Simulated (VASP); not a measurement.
# Gap of BiClO, level by level, part 5 of 6

How does the gap of BiClO depend on the functional? LASPH is on for some levels and off for others; the table marks which. The start is a cell from a database of measured crystal structures.

VASP 6.6.1, plane waves and PAW; the level of theory is named at each step.

So far, least gap on mesh and path (eV): step 2 (bands, level LDA, k 4×4×2) 2.48; step 4 (bands, level r2SCAN, k 4×4×2) 3.03; step 6 (bands, level AM05, k 4×4×2) 2.58; step 8 (bands, level HSE06, k 4×4×2) 3.62; step 9 (bands, level r2SCANh, k 4×4×2) 3.64.

## Step 10: Bands with B3LYP, k 4×4×2

This step: B3LYP; plane waves and PAW (Bi_d, Cl, O) (VASP 6.6.1).

B3LYP, with a fifth of exact exchange, was fitted to molecules.

File INCAR:

```
SYSTEM = BiClO
PREC = Accurate
ENCUT = 520
EDIFF = 1E-06
NELM = 100
ISMEAR = 0
SIGMA = 0.02
LREAL = .FALSE.
ALGO = Normal
LHFCALC = .TRUE.
AEXX = 0.2
GGA = B3
AGGAX = 0.72
AGGAC = 0.81
ALDAC = 0.19
LASPH = .TRUE.
NBANDS = 34
PRECFOCK = Fast
HFRCUT = -1
LORBIT = 11
LWAVE = .FALSE.
LCHARG = .FALSE.
KPAR = 4
```

File POSCAR:

```
BiClO
1.0
    3.8855100000      0.0000000000      0.0000000000
    0.0000000000      3.8855100000      0.0000000000
    0.0000000000      0.0000000000      7.3489000000
Bi Cl O
2 2 2
Direct
    0.5000000000      0.0000000000      0.3290400000
    0.0000000000      0.5000000000      0.6709600000
    0.0000000000      0.5000000000      0.1472000000
    0.5000000000      0.0000000000      0.8528000000
    0.0000000000      0.0000000000      0.5000000000
    0.5000000000      0.5000000000      0.5000000000
```

File KPOINTS:

```
Automatic mesh
0
Gamma
4 4 2
0 0 0
```

File KPOINTS_OPT:

```
Line mode
6
Line-mode
Reciprocal
  0.00000000   0.00000000   0.00000000 GAMMA
  0.00000000   0.50000000   0.00000000 X

  0.00000000   0.50000000   0.00000000 X
  0.50000000   0.50000000   0.00000000 M

  0.50000000   0.50000000   0.00000000 M
  0.00000000   0.00000000   0.00000000 GAMMA

  0.00000000   0.00000000   0.00000000 GAMMA
  0.00000000   0.00000000   0.50000000 Z

  0.00000000   0.00000000   0.50000000 Z
  0.00000000   0.50000000   0.50000000 R

  0.00000000   0.50000000   0.50000000 R
  0.50000000   0.50000000   0.50000000 A

  0.50000000   0.50000000   0.50000000 A
  0.00000000   0.00000000   0.50000000 Z

  0.00000000   0.50000000   0.00000000 X
  0.00000000   0.50000000   0.50000000 R

  0.50000000   0.50000000   0.00000000 M
  0.50000000   0.50000000   0.50000000 A
```

The projector-augmented-wave data sets are Bi_d, Cl and O (PBE family, release 64).

Launch:

```console
> mpirun -np 8 vasp_std
```

Numbers of over 12 decimals in the logs are rounded to 6 here.

What it wrote:

```text
[banner, memory and clock lines left out]
running    8 mpi-ranks, on    1 nodes
[...]
[... a notice as in an earlier step ...]

 [... a notice as in an earlier step ...]

 LDA part: xc-table for (Slater(with rela. corr.)+VWN3), standard interpolation
 found WAVECAR, reading the header
 POSCAR, INCAR and KPOINTS ok, starting setup
[...]
HFRCUT set to (new)   9.463677
 reading WAVECAR
 the WAVECAR file was read successfully
 initial charge from wavefunction
 entering main loop
       N       E                     dE             d eps       ncg     rms          rms(c)
DAV:   1    -0.349282177469E+02   -0.34928E+02   -0.16869E+00   852   0.946E+00    0.235E+00
DAV:   2    -0.348029115734E+02    0.12531E+00   -0.35124E-01   932   0.563E+00    0.105E+00
DAV:   3    -0.347987829406E+02    0.41286E-02   -0.18867E-01  1106   0.269E+00    0.689E-01
DAV:   4    -0.347970317238E+02    0.17512E-02   -0.20666E-02   968   0.111E+00    0.383E-01
[...]
DAV:  11    -0.347979218580E+02   -0.23396E-06   -0.12702E-06   434   0.995E-03
   1 F= -.34797922E+02 E0= -.34797922E+02  d E =-.549607E-35
 Start KPOINTS_OPT (optional k-point list driver)
k-point batch [1-12\54]
       N       E                     dE             ncg
DAV:   1     0.403524891994E+04   -0.11346E+05      816
DAV:   2    -0.399858103213E+04   -0.80338E+04      848
DAV:   3    -0.536266576937E+04   -0.13641E+04      960
DAV:   4    -0.546722506995E+04   -0.10456E+03      958
[...]
DAV:   8    -0.547088184455E+04   -0.68487E-04     1048
DAV:   9    -0.547088184563E+04   -0.10716E-05      660
DAV:  10    -0.547088184571E+04   -0.85472E-07      620
[...]
k-point batch [49-54\54]
       N       E                     dE             ncg
DAV:   1     0.114921850463E+05   -0.10149E+05      416
DAV:   2     0.746447110596E+04   -0.40277E+04      448
DAV:   3     0.683705256944E+04   -0.62742E+03      476
DAV:   4     0.679805147545E+04   -0.39001E+02      464
DAV:   5     0.679671420544E+04   -0.13373E+01      536
DAV:   6     0.679667645659E+04   -0.37749E-01      574
DAV:   7     0.679667587524E+04   -0.58135E-03      558
DAV:   8     0.679667586737E+04   -0.78715E-05      534
DAV:   9     0.679667586721E+04   -0.15418E-06      332
```

Wall time 12 min (8 MPI ranks of Intel Xeon 6975P-C (Granite Rapids), shared host); peak memory 2.1 GiB.

OUTCAR, selected parts (step 10):

```text
 POSITION                                       TOTAL-FORCE (eV/Angst)
 -----------------------------------------------------------------------------------
      1.94276      0.00000      2.41808         0.000000      0.000000     -0.141162
      0.00000      1.94276      4.93082        -0.000000      0.000000      0.141162
      0.00000      1.94276      1.08176         0.000000     -0.000000     -0.069018
      1.94276      0.00000      6.26714         0.000000      0.000000      0.069018
      0.00000      0.00000      3.67445         0.000000      0.000000      0.000000
      1.94276      1.94276      3.67445         0.000000      0.000000      0.000000
 -----------------------------------------------------------------------------------
    total drift:                                0.000004     -0.000000      0.000001

  FREE ENERGIE OF THE ION-ELECTRON SYSTEM (eV)
  ---------------------------------------------------
  free  energy   TOTEN  =       -34.7979218580 eV

  energy  without entropy=      -34.7979218580  energy(sigma->0) =      -34.79792186

[... 2 parts as in an earlier step ...]

[... 1 further part left out ...]
[key lines of the parts left out:]
E-fermi :   4.1738
```

Electronic bands along the path, in eV, zero at the valence-band top; v1 is the highest filled band, c1 the lowest empty one:

| point | v4 | v3 | v2 | v1 | c1 | c2 | c3 | c4 |
| --- | --- | --- | --- | --- | --- | --- | --- | --- |
| Γ | -1.26 | -1.26 | -1.15 | -0.82 | 4.57 | 5.23 | 6.88 | 6.88 |
| 0.60 of the way | -1.19 | -0.73 | -0.32 | -0.25 | 5.93 | 6.49 | 6.53 | 6.61 |
| X | -1.13 | -1.13 | -0.10 | -0.10 | 6.12 | 6.12 | 6.74 | 6.74 |
| 0.60 of the way | -1.22 | -1.22 | -0.87 | -0.87 | 5.96 | 5.96 | 7.16 | 7.16 |
| M | -0.95 | -0.95 | -0.89 | -0.89 | 5.62 | 5.62 | 7.45 | 7.45 |
| 0.60 of the way | -1.06 | -0.71 | -0.42 | -0.41 | 5.50 | 6.23 | 6.37 | 7.49 |
| Γ | -1.26 | -1.26 | -1.15 | -0.82 | 4.57 | 5.23 | 6.88 | 6.88 |
| 0.40 of the way | -1.13 | -1.13 | -0.98 | -0.66 | 4.38 | 4.97 | 6.88 | 6.88 |
| Z | -0.96 | -0.96 | -0.55 | -0.49 | 4.06 | 4.48 | 6.90 | 6.90 |
| 0.40 of the way | -1.19 | -0.97 | -0.63 | -0.30 | 5.11 | 5.47 | 6.81 | 6.85 |
| R | -0.91 | -0.91 | -0.10 | -0.10 | 5.92 | 5.92 | 6.83 | 6.83 |
| 0.40 of the way | -1.04 | -1.04 | -0.52 | -0.52 | 5.57 | 5.57 | 7.19 | 7.19 |
| A | -1.62 | -1.62 | -0.95 | -0.95 | 6.01 | 6.01 | 7.69 | 7.69 |
| 0.40 of the way | -1.27 | -1.15 | -0.92 | -0.44 | 4.83 | 6.70 | 6.83 | 7.40 |
| Z | -0.96 | -0.96 | -0.55 | -0.49 | 4.06 | 4.48 | 6.90 | 6.90 |
| jump to X | -1.13 | -1.13 | -0.10 | -0.10 | 6.12 | 6.12 | 6.74 | 6.74 |
| 0.40 of the way | -1.04 | -1.04 | -0.10 | -0.10 | 6.05 | 6.05 | 6.77 | 6.77 |
| R | -0.91 | -0.91 | -0.10 | -0.10 | 5.92 | 5.92 | 6.83 | 6.83 |
| jump to M | -0.95 | -0.95 | -0.89 | -0.89 | 5.62 | 5.62 | 7.45 | 7.45 |
| 0.40 of the way | -1.10 | -1.10 | -0.95 | -0.95 | 5.75 | 5.75 | 7.54 | 7.54 |
| A | -1.62 | -1.62 | -0.95 | -0.95 | 6.01 | 6.01 | 7.69 | 7.69 |

Of the projections kept (Bi, Cl, O), the largest for each band there; the rest of the weight can lie on other orbitals:

| point | v4 | v3 | v2 | v1 | c1 | c2 | c3 | c4 |
| --- | --- | --- | --- | --- | --- | --- | --- | --- |
| Γ | Cl 0.75 | Cl 0.75 | Cl 0.51 | O 0.39 | Bi 0.77 | Bi 0.76 | Bi 0.77 | Bi 0.77 |
| X | Cl 0.72 | Cl 0.72 | Cl 0.42 | Cl 0.42 | Bi 0.60 | Bi 0.60 | Bi 0.83 | Bi 0.83 |
| M | O 0.98 | O 0.98 | Cl 0.71 | Cl 0.71 | Bi 0.70 | Bi 0.70 | Bi 0.70 | Bi 0.70 |
| Γ | Cl 0.75 | Cl 0.75 | Cl 0.51 | O 0.39 | Bi 0.77 | Bi 0.76 | Bi 0.77 | Bi 0.77 |
| Z | Cl 0.90 | Cl 0.90 | O 0.66 | Cl 0.88 | Bi 0.81 | Bi 0.88 | Bi 0.80 | Bi 0.80 |
| R | Cl 0.59 | Cl 0.59 | Cl 0.49 | Cl 0.49 | Bi 0.62 | Bi 0.62 | Bi 0.81 | Bi 0.81 |

The gap is 4.06 eV, indirect. Against LDA that is +1.58 eV; this run took 16 times the core time, on fewer points of the path.

## Step 11: Bands with PBEsol + SOC

This step: PBEsol, spin-orbit coupling; plane waves and PAW (Bi_d, Cl, O) (VASP 6.6.1).

Spin-orbit coupling needs spinors and the noncollinear program, where each band holds one electron.

File INCAR:

```
SYSTEM = BiClO
PREC = Accurate
ENCUT = 520
EDIFF = 1E-06
NELM = 100
ISMEAR = 0
SIGMA = 0.02
LREAL = .FALSE.
ALGO = Normal
GGA = PS
LNONCOLLINEAR = .TRUE.
MAGMOM = 0 0 0 0 0 0 0 0 0 0 0 0 0 0 0 0 0 0
NBANDS = 68
GGA_COMPAT = .FALSE.
LASPH = .TRUE.
LSORBIT = .TRUE.
LORBIT = 11
LWAVE = .FALSE.
LCHARG = .FALSE.
KPAR = 8
```

POSCAR is that of step 10.

File KPOINTS:

```
Automatic mesh
0
Gamma
5 5 3
0 0 0
```

Edit KPOINTS_OPT of step 10 so:

```diff
@@ -1,3 +1,3 @@
 Line mode
-6
+16
 Line-mode
```

Launch:

```console
> mpirun -np 8 vasp_ncl
```

What it wrote:

```text
[banner, memory and clock lines left out]
running    8 mpi-ranks, on    1 nodes
[...]
[... a notice as in an earlier step ...]

 [... a notice as in an earlier step ...]

 LDA part: xc-table for (Slater+PW92), standard interpolation
 POSCAR, INCAR and KPOINTS ok, starting setup
[...]
entering main loop
       N       E                     dE             d eps       ncg     rms          rms(c)
DAV:   1     0.762531546042E+03    0.76253E+03   -0.26829E+04  1648   0.191E+03
DAV:   2     0.107382557815E+03   -0.65515E+03   -0.63303E+03  1712   0.538E+02
DAV:   3    -0.245526470139E+02   -0.13194E+03   -0.12411E+03  1904   0.238E+02
DAV:   4    -0.350497260741E+02   -0.10497E+02   -0.10232E+02  1944   0.665E+01
[...]
DAV:  13    -0.318252890076E+02    0.13861E-04   -0.64125E-05  1932   0.820E-02    0.140E-02
DAV:  14    -0.318252904475E+02   -0.14398E-05   -0.13879E-05  1552   0.209E-02    0.495E-03
DAV:  15    -0.318252902497E+02    0.19777E-06   -0.65601E-07  1092   0.743E-03
   1 F= -.31825290E+02 E0= -.31825290E+02  d E =-.812139E-15  mag=    -0.0000    -0.0000    -0.0000
 Start KPOINTS_OPT (optional k-point list driver)
k-point batch [1-12\144]
       N       E                     dE             ncg
DAV:   1     0.498406924193E+04    0.43736E+03     1640
DAV:   2    -0.272725851382E+04   -0.77113E+04     1672
DAV:   3    -0.432651995736E+04   -0.15993E+04     1908
DAV:   4    -0.445804143817E+04   -0.13152E+03     1936
[...]
DAV:   8    -0.446425525800E+04   -0.90827E-04     2192
DAV:   9    -0.446425526156E+04   -0.35631E-05     1888
DAV:  10    -0.446425526168E+04   -0.11414E-06     1180
[...]
k-point batch [133-144\144]
       N       E                     dE             ncg
DAV:   1     0.471630001367E+04   -0.19323E+05     1680
DAV:   2    -0.304331701349E+04   -0.77596E+04     1728
DAV:   3    -0.448510096158E+04   -0.14418E+04     1952
DAV:   4    -0.458661434005E+04   -0.10151E+03     1888
[...]
DAV:   8    -0.459136550820E+04   -0.74854E-04     2236
DAV:   9    -0.459136551076E+04   -0.25663E-05     1676
DAV:  10    -0.459136551087E+04   -0.10616E-06     1132
```

Wall time 4.3 min (8 MPI ranks); peak memory 4.5 GiB.

Parts of OUTCAR (step 11):

```text
  Total        0.0352708      0.0352708      0.2456531      0.0000000      0.0000000      0.0000000
  in kB        0.5093393      0.5093393      3.5474344      0.0000000      0.0000000      0.0000000
  external PRESSURE =       1.5220376 kB  Pullay stress =       0.0000000 kB

 POSITION                                       TOTAL-FORCE (eV/Angst)
 -----------------------------------------------------------------------------------
      1.94276      0.00000      2.41808        -0.000000      0.000000     -0.239503
      0.00000      1.94276      4.93082         0.000000      0.000000      0.239503
      0.00000      1.94276      1.08176        -0.000000      0.000000      0.084966
      1.94276      0.00000      6.26714        -0.000000      0.000000     -0.084966
      0.00000      0.00000      3.67445        -0.000000      0.000000      0.000000
      1.94276      1.94276      3.67445         0.000000      0.000000      0.000000
 -----------------------------------------------------------------------------------
    total drift:                                0.000000      0.000000      0.000000

  FREE ENERGIE OF THE ION-ELECTRON SYSTEM (eV)
  ---------------------------------------------------
  free  energy   TOTEN  =       -31.8252902497 eV

  energy  without entropy=      -31.8252902497  energy(sigma->0) =      -31.82529025

 magnetization (x)
# of ion       s       p       d       tot
------------------------------------------
    1        0.000   0.000   0.000   0.000
    2        0.000  -0.000   0.000   0.000
    3        0.000   0.000   0.000   0.000
    4        0.000   0.000   0.000   0.000
    5        0.000   0.000   0.000   0.000
    6        0.000   0.000   0.000   0.000
--------------------------------------------------
tot          0.000  -0.000   0.000   0.000

 magnetization (y)
# of ion       s       p       d       tot
------------------------------------------
    1        0.000   0.000  -0.000  -0.000
    2        0.000   0.000  -0.000  -0.000
    3        0.000   0.000   0.000   0.000
    4       -0.000   0.000   0.000   0.000
    5        0.000   0.000   0.000   0.000
    6       -0.000   0.000   0.000   0.000
--------------------------------------------------
tot          0.000   0.000  -0.000   0.000

 magnetization (z)
# of ion       s       p       d       tot
------------------------------------------
    1        0.000   0.000   0.000   0.000
    2        0.000   0.000   0.000   0.000
    3        0.000   0.000   0.000   0.000
    4        0.000   0.000   0.000   0.000
    5        0.000   0.000   0.000   0.000
    6        0.000   0.000   0.000   0.000
--------------------------------------------------
tot          0.000   0.000   0.000   0.000

[... 1 part as in an earlier step ...]

[... 2 further parts left out ...]
[key lines of the parts left out:]
E-fermi :   4.7613
```

LASPH is switched on together with spin-orbit coupling, so the change from the scalar run holds both. VASP adds spin-orbit coupling inside the spheres on scalar-relativistic partial waves, which describe the 6p1/2 states imperfectly, so such gaps can be off by a tenth of an eV or more.

The electronic bands at the labelled points (eV, zero at the valence-band top; v1 is the highest filled band, c1 the lowest empty one):

| point | v4 | v3 | v2 | v1 | c1 | c2 | c3 | c4 |
| --- | --- | --- | --- | --- | --- | --- | --- | --- |
| Γ | -0.95 | -0.95 | -0.80 | -0.80 | 2.76 | 2.76 | 3.10 | 3.10 |
| 0.47 of the way | -0.44 | -0.44 | -0.34 | -0.34 | 3.38 | 3.38 | 3.82 | 3.82 |
| X | -0.10 | -0.10 | -0.10 | -0.10 | 3.83 | 3.83 | 3.83 | 3.83 |
| 0.53 of the way | -0.73 | -0.73 | -0.72 | -0.72 | 3.72 | 3.72 | 4.22 | 4.22 |
| M | -0.72 | -0.72 | -0.72 | -0.72 | 3.68 | 3.68 | 3.68 | 3.68 |
| 0.53 of the way | -0.45 | -0.45 | -0.37 | -0.37 | 3.26 | 3.26 | 4.22 | 4.22 |
| Γ | -0.95 | -0.95 | -0.80 | -0.80 | 2.76 | 2.76 | 3.10 | 3.10 |
| 0.47 of the way | -0.76 | -0.76 | -0.58 | -0.58 | 2.54 | 2.54 | 2.85 | 2.85 |
| Z | -0.42 | -0.42 | -0.38 | -0.38 | 2.31 | 2.31 | 2.46 | 2.46 |
| 0.53 of the way | -0.61 | -0.61 | -0.15 | -0.15 | 3.47 | 3.47 | 3.71 | 3.71 |
| R | -0.09 | -0.09 | -0.09 | -0.09 | 3.73 | 3.73 | 3.73 | 3.73 |
| 0.47 of the way | -0.63 | -0.63 | -0.56 | -0.56 | 3.42 | 3.42 | 3.96 | 3.96 |
| A | -0.74 | -0.74 | -0.74 | -0.74 | 4.04 | 4.04 | 4.04 | 4.04 |
| 0.53 of the way | -0.52 | -0.52 | -0.40 | -0.40 | 2.95 | 2.95 | 4.34 | 4.34 |
| Z | -0.42 | -0.42 | -0.38 | -0.38 | 2.31 | 2.31 | 2.46 | 2.46 |
| jump to X | -0.10 | -0.10 | -0.10 | -0.10 | 3.83 | 3.83 | 3.83 | 3.83 |
| 0.47 of the way | -0.10 | -0.10 | -0.10 | -0.10 | 3.79 | 3.79 | 3.79 | 3.79 |
| R | -0.09 | -0.09 | -0.09 | -0.09 | 3.73 | 3.73 | 3.73 | 3.73 |
| jump to M | -0.72 | -0.72 | -0.72 | -0.72 | 3.68 | 3.68 | 3.68 | 3.68 |
| 0.47 of the way | -0.74 | -0.74 | -0.74 | -0.74 | 3.85 | 3.85 | 3.85 | 3.85 |
| A | -0.74 | -0.74 | -0.74 | -0.74 | 4.04 | 4.04 | 4.04 | 4.04 |

Of the projections kept (Bi, Cl, O), the largest for each band there; the rest of the weight can lie on other orbitals:

| point | v4 | v3 | v2 | v1 | c1 | c2 | c3 | c4 |
| --- | --- | --- | --- | --- | --- | --- | --- | --- |
| Γ | Cl 0.63 | Cl 0.63 | O 0.47 | O 0.47 | Bi 0.72 | Bi 0.72 | Bi 0.62 | Bi 0.62 |
| X | Cl 0.44 | Cl 0.44 | Cl 0.44 | Cl 0.44 | Bi 0.58 | Bi 0.58 | Bi 0.58 | Bi 0.58 |
| M | O 0.51 | O 0.51 | O 0.51 | O 0.51 | Bi 0.63 | Bi 0.63 | Bi 0.63 | Bi 0.63 |
| Γ | Cl 0.63 | Cl 0.63 | O 0.47 | O 0.47 | Bi 0.72 | Bi 0.72 | Bi 0.62 | Bi 0.62 |
| Z | O 0.66 | O 0.66 | Cl 0.88 | Cl 0.88 | Bi 0.76 | Bi 0.76 | Bi 0.78 | Bi 0.78 |
| R | Cl 0.52 | Cl 0.52 | Cl 0.52 | Cl 0.52 | Bi 0.58 | Bi 0.58 | Bi 0.58 | Bi 0.58 |

The gap is 2.31 eV, indirect. Against PBEsol that is -0.21 eV, on another mesh; this run took 5.8 times the core time.

[end of part 5 of 6]

[Lines on the potential files, build, host, timing and source positions are cut from VASP's logs without a mark.]

[Logs are printed without paths, hosts, clocks, repeated set-up lines and the standing remarks that a program may print on its own settings, such as how far it seeks lower states.]

[Hosts, paths, dates, database ids (printed as entryN), source tags and the programs' standing remarks are cut or masked in the printed files.]

[A measured line is paired with the nearest computed mode of its activity, which favours agreement.]

[In band tables of VASP the shares of atoms and orbitals are scaled to a sum of 1 inside the atoms' spheres.]
